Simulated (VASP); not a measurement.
# CdAg (Cmmm) in VASP: electric field gradients with PBEsol

Aim: the electric field gradients of CdAg with PBEsol.

Program: VASP 6.6.1. These are calculated values, not measurements. Logs are shortened: lines on timing, memory, paths and dates and some standing lists are left out, and cuts for length are marked.

## (1) The cell of the first run

The structure is orthorhombic, space group Cmmm (No. 65). Conventional cell: a = 3.361 Å, b = 4.799 Å, c = 4.693 Å, α = 90.00°, β = 90.00°, γ = 90.00°. Cd (site symmetry mmm) has 8 Ag at 2.89 to 3.36 Å and 6 Cd at 2.93 to 3.36 Å within 3.8 Å. Ag (site symmetry mmm) has 8 Cd at 2.89 to 3.36 Å and 6 Ag at 2.93 to 3.36 Å within 3.8 Å.

## (2) Electric field gradients, PBEsol (18.92 Å³/atom)

The input, INCAR:

```
PREC = Accurate
ENCUT = 520
EDIFF = 1E-8
ISMEAR = -1
SIGMA = 0.05
LREAL = F
LASPH = T
NELM = 100
ALGO = Normal
ISIF = 2
LWAVE = F
LCHARG = F
GGA = PS
LEFG = T
NBANDS = 18
```

The input, KPOINTS:

```
Automatic mesh
0
Gamma
  13 13 8
```

The input, POSCAR:

```
CdAg
1.0
    1.6806216000     -2.3992788700      0.0000000000
    1.6806216000      2.3992788700      0.0000000000
    0.0000000000      0.0000000000      4.6933522600
Cd Ag
1 1
Direct
    0.5000000000      0.5000000000      0.5000000000
    0.0000000000      0.0000000000      0.0000000000
```

Potentials or basis: VASP PAW PBE potentials, release 64 (Cd, Ag).

Started as:

```sh
> cat potpaw_PBE.64/Cd/POTCAR potpaw_PBE.64/Ag/POTCAR > POTCAR
> mpirun -np 1 vasp_std > vasp.out
```

OUTCAR:

```text
PREC = Accurate
   ENCUT = 520
   EDIFF = 1E-8
   ISMEAR = -1
   LREAL = F
   LASPH = T
   NELM = 100
   ISIF = 2
   GGA = PS

 ion  position               nearest neighbor table
   1  0.500  0.500  0.500-   2 2.89   2 2.89   2 2.89   2 2.89   2 3.36   2 3.36   2 3.36   2 3.36

   2  0.000  0.000  0.000-   1 2.89   1 2.89   1 2.89   1 2.89   1 3.36   1 3.36   1 3.36   1 3.36

  LATTYP: Found a base centered orthorhombic cell.
 ALAT       =     3.3612432000
 B/A-ratio  =     1.4276139674
 C/A-ratio  =     1.3963143934

  Lattice vectors:

 A1 = (   1.6806216000,  -2.3992788700,   0.0000000000)
 A2 = (   1.6806216000,   2.3992788700,   0.0000000000)
 A3 = (   0.0000000000,   0.0000000000,   4.6933522600)

Analysis of symmetry for initial positions (statically):
=====================================================================
 Subroutine PRICEL returns:
 Original cell was already a primitive cell.

 Routine SETGRP: Setting up the symmetry group for a
 base centered orthorhombic supercell.

 Subroutine GETGRP returns: Found  8 space group operations
 (whereof  8 operations were pure point group operations)
 out of a pool of  8 trial point group operations.

The static configuration has the point symmetry D_2h.

Analysis of symmetry for dynamics (positions and initial velocities):
=====================================================================
 Subroutine PRICEL returns:
 Original cell was already a primitive cell.

 Routine SETGRP: Setting up the symmetry group for a
 base centered orthorhombic supercell.

 Subroutine GETGRP returns: Found  8 space group operations
 (whereof  8 operations were pure point group operations)
 out of a pool of  8 trial point group operations.

The dynamic configuration has the point symmetry D_2h.

 Subroutine INISYM returns: Found  8 space group operations
 (whereof  8 operations are pure point group operations),
 and found     1 'primitive' translations

----------------------------------------------------------------------------------------

                                     Primitive cell

  volume of cell :      37.8498

[... 122 lines left out ...]
 maximum number of plane-waves:      1045
 NGX is ok and might be reduce to    24
   NGX = 11   NGY = 11   NGZ = 17

 number of electron      23.0000000 magnetization

 Free energy of the ion-electron system (eV)
  ---------------------------------------------------
  ext. energy  EPLUGINS =         0.00000000
  ---------------------------------------------------
  free energy    TOTEN  =        -4.56670350 eV

  energy without entropy =       -4.56261157  energy(sigma->0) =       -4.56465754

 E-fermi :   5.3940     XC(G=0): -11.8829

 val. band max:        5.3715207602   @ k =   0.4615   0.2308   0.0000
 cond. band min:       5.4127990468   @ k =  -0.1538   0.1538   0.0000
 fundamental gap:      0.0412782866
 Fermi energy:         5.3939854924

 k-point     1 :       0.0000    0.0000    0.0000
  band No.  band energies     occupation
      1      -4.1901      2.00000
      2      -4.1414      2.00000
      3      -3.3241      2.00000
      4      -3.2851      2.00000
      5      -3.2325      2.00000
      6      -3.0168      2.00000
[... 481 lines left out ...]
      5      -3.0862      2.00000
      6      -0.0381      2.00000
[... 10 lines left out ...]
     17      12.7837      0.00000
     18      19.3159      0.00000

 [... further k-points ...]

------------------------ aborting loop because EDIFF is reached ----------------------------------------

  FORCE on cell =-STRESS in cart. coord.  units (eV):
  Direction    XX          YY          ZZ          XY          YZ          ZX
  --------------------------------------------------------------------------------------
  -------------------------------------------------------------------------------------
  Total       -0.6206363     -0.8654879     -0.6701401      0.0000000      0.0000000      0.0000000
  in kB      -26.2714423    -36.6359762    -28.3669319      0.0000000      0.0000000      0.0000000
  external PRESSURE =     -30.4247835 kB  Pullay stress =       0.0000000 kB

 VOLUME and BASIS-vectors are now :
 -----------------------------------------------------------------------------
  energy-cutoff  :      520.00
  volume of cell :       37.85
      direct lattice vectors                 reciprocal lattice vectors
     1.680621600 -2.399278870  0.000000000     0.297508969 -0.208395950  0.000000000
     1.680621600  2.399278870  0.000000000     0.297508969  0.208395950  0.000000000
     0.000000000  0.000000000  4.693352260     0.000000000  0.000000000  0.213067323

 POSITION                                       TOTAL-FORCE (eV/Angst)
 -----------------------------------------------------------------------------------
      1.68062      0.00000      2.34668        -0.000000      0.000000      0.000000
      0.00000      0.00000      0.00000         0.000000      0.000000      0.000000
 -----------------------------------------------------------------------------------
    total drift:                                0.000000      0.000000     -0.000000

  FREE ENERGIE OF THE ION-ELECTRON SYSTEM (eV)
  ---------------------------------------------------
  free  energy   TOTEN  =        -4.5667035020 eV

  energy  without entropy=       -4.5626115719  energy(sigma->0) =       -4.56465754

 Electric field gradients (V/A^2)
---------------------------------------------------------------------
 ion       V_xx      V_yy      V_zz      V_xy      V_xz      V_yz
---------------------------------------------------------------------
   1       7.845    16.667   -24.512    -0.000     0.000    -0.000
   2      -6.456    -1.225     7.681     0.000    -0.000    -0.000
---------------------------------------------------------------------

 Electric field gradients after diagonalization (V/A^2)
 (convention: |V_zz| > |V_xx| > |V_yy|)
----------------------------------------------------------------------
 ion       V_xx      V_yy      V_zz     asymmetry (V_yy - V_xx)/ V_zz
----------------------------------------------------------------------
   1      16.667     7.845   -24.512       0.360
   2      -6.456    -1.225     7.681       0.681
----------------------------------------------------------------------

           NMR quadrupolar parameters

 Cq : quadrupolar parameter    Cq=e*Q*V_zz/h
 eta: asymmetry parameters     (V_yy - V_xx)/ V_zz
 Q  : nuclear electric quadrupole moment in mb (millibarn)
----------------------------------------------------------------------
 ion       Cq(MHz)       eta       Q (mb)
----------------------------------------------------------------------
   1      -0.059       0.360       1.000
   2       0.019       0.681       1.000
----------------------------------------------------------------------
```

stdout:

```text
POSCAR found type information on POSCAR CdAg
 POSCAR found :  2 types and       2 ions
 scaLAPACK will be used
 -----------------------------------------------------------------------------
|                                                                             |
|                                                                             |
|     You enforced a specific xc type in the INCAR file but a different       |
|     I HOPE YOU KNOW WHAT YOU ARE DOING!                                     |
|                                                                             |
 -----------------------------------------------------------------------------

 LDA part: xc-table for (Slater+PW92), standard interpolation
 POSCAR, INCAR and KPOINTS ok, starting setup
 FFT: planning ... GRIDC
 FFT: planning ... GRID_SOFT
 FFT: planning ... GRID
 WAVECAR not read
 entering main loop
ion   1

ion   2
```

It took 2.8 min on 1 thread of Intel Xeon 8259CL, shared host; peak memory 0.3 GiB.

Results:

| Quantity | Value |
| --- | --- |
| Free energy | -4.5667 eV |
| Pressure | -3.0 GPa |
| Band gap on the k mesh | zero (an odd number of electrons rules out a gap without spin polarisation) |
| Largest electric field gradient by atom | Cd -24.5; Ag +7.7 V/Å² |

Electric field gradients, principal values (V/Å²):
| atom | least | middle | greatest (by size) |
| --- | --- | --- | --- |
| 1 Cd | 7.845 | 16.667 | -24.512 |
| 2 Ag | -1.225 | -6.456 | 7.681 |

Caveat: the cell stands under tension; without QUAD_EFG the Cq values of the log hold for a quadrupole moment of 1 mb, not for the nuclei; the PAW data sets were made with another functional, which shifts forces and pressure a little.
